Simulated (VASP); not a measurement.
# Sc3Hg (Pm-3m) in VASP: single point with LDA

Aim: the single point of Sc3Hg with LDA.

All numbers are computed with VASP 6.6.1; they aren't measurements. Logs are shortened: lines on timing, memory, paths and dates and some standing lists are left out, and cuts for length are marked.

### 1 The cell of the first run

Symmetry: Pm-3m, No. 221, cubic system. Conventional cell: a = 4.465 Å, b = 4.465 Å, c = 4.465 Å, α = 90.00°, β = 90.00°, γ = 90.00°. Sc (site symmetry 4/mmm) has 8 Sc at 3.16 Å and 4 Hg at 3.16 Å within 4.2 Å. Within 4.2 Å of Hg (site symmetry m-3m) lie 12 Sc at 3.16 Å.

### 2 Single point, LDA

Input file INCAR:

```
SYSTEM = Sc3Hg
PREC = Accurate
ENCUT = 500
EDIFF = 1E-6
ISMEAR = -1
SIGMA = 0.05
LREAL = .FALSE.
LASPH = .TRUE.
NELM = 120
ALGO = Normal
ISIF = 2
LWAVE = .FALSE.
LCHARG = .FALSE.
GGA = CA
NBANDS = 30
GGA_COMPAT = .FALSE.
```

Input file KPOINTS:

```
regular mesh
0
G
  5 5 5
  0 0 0
```

Input file POSCAR:

```
Sc3Hg
1.0
    4.4646510000      0.0000000000      0.0000000000
    0.0000000000      4.4646510000      0.0000000000
    0.0000000000      0.0000000000      4.4646510000
Sc Hg
3 1
Direct
    0.0000000000      0.5000000000      0.5000000000
    0.5000000000      0.0000000000      0.5000000000
    0.5000000000      0.5000000000      0.0000000000
    0.0000000000      0.0000000000      0.0000000000
```

Potentials or basis: VASP PAW LDA potentials, release 64 (Sc_sv, Hg).

Command:

```console
$ cat potpaw_LDA.64/Sc_sv/POTCAR potpaw_LDA.64/Hg/POTCAR > POTCAR
$ mpirun -np 1 vasp_std > vasp.out
```

OUTCAR:

```text
SYSTEM = Sc3Hg
   PREC = Accurate
   ENCUT = 500
   EDIFF = 1E-6
   ISMEAR = -1
   LREAL = .FALSE.
   LASPH = .TRUE.
   NELM = 120
   ISIF = 2
   GGA = CA

 ion  position               nearest neighbor table
   1  0.000  0.500  0.500-   2 3.16   3 3.16   4 3.16   3 3.16   4 3.16   2 3.16   4 3.16   4 3.16
                             2 3.16   3 3.16   3 3.16   2 3.16
   2  0.500  0.000  0.500-   1 3.16   3 3.16   4 3.16   3 3.16   4 3.16   1 3.16   3 3.16   3 3.16
                             1 3.16   4 3.16   4 3.16   1 3.16
   3  0.500  0.500  0.000-   1 3.16   2 3.16   4 3.16   1 3.16   2 3.16   2 3.16   4 3.16   2 3.16
                             1 3.16   4 3.16   1 3.16   4 3.16
   4  0.000  0.000  0.000-   1 3.16   2 3.16   3 3.16   1 3.16   2 3.16   1 3.16   3 3.16   1 3.16
                             2 3.16   3 3.16   2 3.16   3 3.16

  LATTYP: Found a simple cubic cell.
 ALAT       =     4.4646510000

  Lattice vectors:

 A1 = (   4.4646510000,   0.0000000000,   0.0000000000)
 A2 = (   0.0000000000,   4.4646510000,   0.0000000000)
 A3 = (   0.0000000000,   0.0000000000,   4.4646510000)

Analysis of symmetry for initial positions (statically):
=====================================================================
 Subroutine PRICEL returns:
 Original cell was already a primitive cell.

 Routine SETGRP: Setting up the symmetry group for a
 simple cubic supercell.

 Subroutine GETGRP returns: Found 48 space group operations
[... 9 lines left out ...]

 Routine SETGRP: Setting up the symmetry group for a
 simple cubic supercell.

 Subroutine GETGRP returns: Found 48 space group operations
[... 11 lines left out ...]
                                     Primitive cell

  volume of cell :      88.9944

  direct lattice vectors                    reciprocal lattice vectors
     4.464651000  0.000000000  0.000000000     0.223981673  0.000000000  0.000000000
     0.000000000  4.464651000  0.000000000     0.000000000  0.223981673  0.000000000
     0.000000000  0.000000000  4.464651000     0.000000000  0.000000000  0.223981673

  length of vectors
     4.464651000  4.464651000  4.464651000     0.223981673  0.223981673  0.223981673

  position of ions in fractional coordinates (direct lattice)
     0.000000000  0.500000000  0.500000000
     0.500000000  0.000000000  0.500000000
     0.500000000  0.500000000  0.000000000
     0.000000000  0.000000000  0.000000000

  ion indices of the primitive-cell ions
   primitive index   ion index
                 1           1
                 2           2
                 3           3
                 4           4

----------------------------------------------------------------------------------------

 KPOINTS: regular mesh

Automatic generation of k-mesh.
 Grid dimensions read from file:
 generate k-points for:    5    5    5

 Generating k-lattice:

  Cartesian coordinates                     Fractional coordinates (reciprocal lattice)
     0.044796335  0.000000000  0.000000000     0.200000000  0.000000000  0.000000000
     0.000000000  0.044796335  0.000000000     0.000000000  0.200000000  0.000000000
     0.000000000  0.000000000  0.044796335     0.000000000  0.000000000  0.200000000

  Length of vectors
     0.044796335  0.044796335  0.044796335

  Shift w.r.t. Gamma in fractional coordinates (k-lattice)
     0.000000000  0.000000000  0.000000000

 Subroutine IBZKPT returns following result:
 ===========================================

 Found     10 irreducible k-points:

 Following reciprocal coordinates:
            Coordinates               Weight
  0.000000  0.000000  0.000000      1.000000
  0.200000  0.000000  0.000000      6.000000
  0.400000  0.000000  0.000000      6.000000
  0.200000  0.200000  0.000000     12.000000
  0.400000  0.200000  0.000000     24.000000
  0.400000  0.400000  0.000000     12.000000
  0.200000  0.200000  0.200000      8.000000
  0.400000  0.200000  0.200000     24.000000
  0.400000  0.400000  0.200000     24.000000
  0.400000  0.400000  0.400000      8.000000
   k-points           NKPTS =     10   k-points in BZ     NKDIM =     10   number of bands    NBANDS=     30
   number of dos      NEDOS =    301   number of ions     NIONS =      4
   total plane-waves  NPLWV =  46656
   dimension x,y,z NGX =    36 NGY =   36 NGZ =   36
   dimension x,y,z NGXF=    72 NGYF=   72 NGZF=   72
   ions per type =               3   1
   NGX,Y,Z   is equivalent  to a cutoff of  13.40, 13.40, 13.40 a.u.
   NGXF,Y,Z  is equivalent  to a cutoff of  26.81, 26.81, 26.81 a.u.
 SYSTEM =  Sc3Hg
   PREC   = accura    normal or accurate (medium, high low for compatibility)
   ISTART =      0    job   : 0-new  1-cont  2-samecut
   ICHARG =      2    charge: 1-file 2-atom 10-const
   ISPIN  =      1    spin polarized calculation?
   LNONCOLLINEAR =      F non collinear calculations
   LSORBIT =      F    spin-orbit coupling
   LASPH  =      T    aspherical Exc in radial PAW
   ENCUT  =  500.0 eV  36.75 Ry    6.06 a.u.   8.14  8.14  8.14*2*pi/ulx,y,z
   NELM   =    120;   NELMIN=  2; NELMDL= -5     # of ELM steps
   EDIFF  = 0.1E-05   stopping-criterion for ELM
   LREAL  =      F    real-space projection
   EDIFFG = 0.1E-04   stopping-criterion for IOM
   NSW    =      0    number of steps for IOM
   IBRION =     -1    ionic relax: 0-MD 1-quasi-New 2-CG
   NFREE  =      0    steps in history (QN), initial steepest desc. (CG)
   ISIF   =      2    stress and relaxation
   ISYM   =      2    0-nonsym 1-usesym 2-fastsym
   POTIM  = 0.5000    time-step for ionic-motion
   TEBEG  =    0.0;   TEEND  =   0.0 temperature during run
   PSTRESS=    0.0 pullay stress
   NELECT =      45.0000    total number of electrons
   NUPDOWN=      -1.0000    fix difference up-down
   EMIN   =  10.00;   EMAX   =-10.00  energy-range for DOS
   EFERMI =   0.00;   METHOD = LEGACY
   ISMEAR =    -1;   SIGMA  =   0.05  broadening in eV -4-tet -1-fermi 0-gaus
   EFERMI_NEDOS =   21; number of points for ismear=-14 and -15
   IALGO  =     38    algorithm
   IMIX   =      4    mixing-type and parameters
     AMIX     =   0.40;   BMIX     =  1.00
     AMIX_MAG =   1.60;   BMIX_MAG =  1.00
  volume/ion in A,a.u.               =      22.25       150.14
  Fermi-wavevector in a.u.,A,eV,Ry     =   1.304242  2.464660 23.144149  1.701047
  Thomas-Fermi vector in A             =   2.435191
   LORBIT       =      0    0 simple, 1 ext, 2 COOP (PROOUT), +10 PAW based schemes
   GGA     = CA    functional components
   LHFCALC =     F    Hartree Fock is set to
   AEXX    =    0.0000 exact exchange contribution
   IVDW    =     0    specifies the selected vdW correction
   LEPSILON=     F    determine dielectric tensor
   LRPA    =     F    only Hartree local field effects (RPA)
 non-spin polarized calculation
  energy-cutoff  :      500.00
  volume of cell :       88.99
 maximum number of plane-waves:      2301
 NGX is ok and might be reduce to    36
   NGX = 17   NGY = 17   NGZ = 17

 number of electron      44.9999993 magnetization

 Free energy of the ion-electron system (eV)
  ---------------------------------------------------
  ext. energy  EPLUGINS =         0.00000000
  ---------------------------------------------------
  free energy    TOTEN  =       -22.32465832 eV

  energy without entropy =      -22.26814901  energy(sigma->0) =      -22.29640367

 E-fermi :   4.0126     XC(G=0): -10.8067

 val. band max:        3.9772657109   @ k =   0.4000   0.4000   0.2000
 cond. band min:       4.0437219507   @ k =   0.2000   0.2000   0.0000
 fundamental gap:      0.0664562398
 Fermi energy:         4.0126082382

 k-point     1 :       0.0000    0.0000    0.0000
  band No.  band energies     occupation
      1     -45.0275      2.00000
      2     -44.9328      2.00000
      3     -44.9328      2.00000
      4     -24.1525      2.00000
      5     -24.1525      2.00000
      6     -24.1525      2.00000
[... 22 lines left out ...]
     29       6.5431      0.00000
     30       6.5432      0.00000

 k-point     2 :       0.2000    0.0000    0.0000
  band No.  band energies     occupation
      1     -45.0195      2.00000
      2     -44.9407      2.00000
      3     -44.9327      2.00000
      4     -24.1325      2.00000
      5     -24.1325      2.00000
      6     -24.1213      2.00000
[... 22 lines left out ...]
     29       6.8004      0.00000
     30       6.8125      0.00000

 k-point     3 :       0.4000    0.0000    0.0000
  band No.  band energies     occupation
      1     -45.0010      2.00000
      2     -44.9591      2.00000
      3     -44.9325      2.00000
      4     -24.0911      2.00000
      5     -24.0911      2.00000
      6     -24.0379      2.00000
[... 22 lines left out ...]
     29       6.2214      0.00000
     30       6.3950      0.00000

 k-point     4 :       0.2000    0.2000    0.0000
  band No.  band energies     occupation
      1     -45.0122      2.00000
      2     -44.9435      2.00000
      3     -44.9369      2.00000
      4     -24.1453      2.00000
      5     -24.1118      2.00000
      6     -24.0694      2.00000
[... 22 lines left out ...]
     29       6.6152      0.00000
     30       6.7105      0.00000

 k-point     5 :       0.4000    0.2000    0.0000
  band No.  band energies     occupation
      1     -44.9948      2.00000
      2     -44.9591      2.00000
      3     -44.9384      2.00000
      4     -24.1146      2.00000
      5     -24.0675      2.00000
      6     -24.0415      2.00000
[... 22 lines left out ...]
     29       6.0047      0.00000
     30       6.5276      0.00000

 k-point     6 :       0.4000    0.4000    0.0000
  band No.  band energies     occupation
      1     -44.9794      2.00000
      2     -44.9609      2.00000
      3     -44.9516      2.00000
      4     -24.1269      2.00000
      5     -24.0975      2.00000
      6     -24.0104      2.00000
[... 22 lines left out ...]
     29       6.0564      0.00000
     30       6.2527      0.00000

 k-point     7 :       0.2000    0.2000    0.2000
  band No.  band energies     occupation
      1     -45.0055      2.00000
      2     -44.9434      2.00000
      3     -44.9434      2.00000
      4     -24.1705      2.00000
      5     -24.0621      2.00000
      6     -24.0621      2.00000
[... 22 lines left out ...]
     29       6.6059      0.00000
     30       6.7638      0.00000

 k-point     8 :       0.4000    0.2000    0.2000
  band No.  band energies     occupation
      1     -44.9896      2.00000
      2     -44.9592      2.00000
      3     -44.9433      2.00000
      4     -24.1598      2.00000
      5     -24.0578      2.00000
      6     -24.0486      2.00000
[... 22 lines left out ...]
     29       6.2463      0.00000
     30       6.4657      0.00000

 k-point     9 :       0.4000    0.4000    0.2000
  band No.  band energies     occupation
      1     -44.9767      2.00000
      2     -44.9609      2.00000
      3     -44.9541      2.00000
      4     -24.1858      2.00000
      5     -24.1095      2.00000
      6     -24.0523      2.00000
[... 22 lines left out ...]
     29       6.3649      0.00000
     30       6.4389      0.00000

 k-point    10 :       0.4000    0.4000    0.4000
  band No.  band energies     occupation
      1     -44.9698      2.00000
      2     -44.9607      2.00000
      3     -44.9607      2.00000
      4     -24.2483      2.00000
      5     -24.1106      2.00000
      6     -24.1075      2.00000
[... 22 lines left out ...]
     29       6.4763      0.00000
     30       6.4957      0.00000

------------------------ aborting loop because EDIFF is reached ----------------------------------------

  FORCE on cell =-STRESS in cart. coord.  units (eV):
  Direction    XX          YY          ZZ          XY          YZ          ZX
  --------------------------------------------------------------------------------------
  -------------------------------------------------------------------------------------
  Total       -2.9198953     -2.9198953     -2.9198953     -0.0000000      0.0000000      0.0000000
  in kB      -52.5672559    -52.5672559    -52.5672559     -0.0000000      0.0000000      0.0000000
  external PRESSURE =     -52.5672559 kB  Pullay stress =       0.0000000 kB

 VOLUME and BASIS-vectors are now :
 -----------------------------------------------------------------------------
  energy-cutoff  :      500.00
  volume of cell :       88.99
      direct lattice vectors                 reciprocal lattice vectors
     4.464651000  0.000000000  0.000000000     0.223981673  0.000000000  0.000000000
     0.000000000  4.464651000  0.000000000     0.000000000  0.223981673  0.000000000
     0.000000000  0.000000000  4.464651000     0.000000000  0.000000000  0.223981673

 POSITION                                       TOTAL-FORCE (eV/Angst)
 -----------------------------------------------------------------------------------
      0.00000      2.23233      2.23233         0.000000      0.000000      0.000000
      2.23233      0.00000      2.23233         0.000000      0.000000      0.000000
      2.23233      2.23233      0.00000         0.000000      0.000000      0.000000
      0.00000      0.00000      0.00000         0.000000      0.000000      0.000000
 -----------------------------------------------------------------------------------
    total drift:                                0.000000      0.000000      0.000000

  FREE ENERGIE OF THE ION-ELECTRON SYSTEM (eV)
  ---------------------------------------------------
  free  energy   TOTEN  =       -22.3246583239 eV

  energy  without entropy=      -22.2681490079  energy(sigma->0) =      -22.29640367
```

Wall time 31 s (1 thread of Intel Xeon 8259CL, shared host); peak memory 0.18 GiB.

What came out:

| Property | Result |
| --- | --- |
| Free energy | -22.3247 eV |
| Pressure | -5.3 GPa |

Caveat: spin-orbit coupling is left out, which moves the levels of the heavy elements.
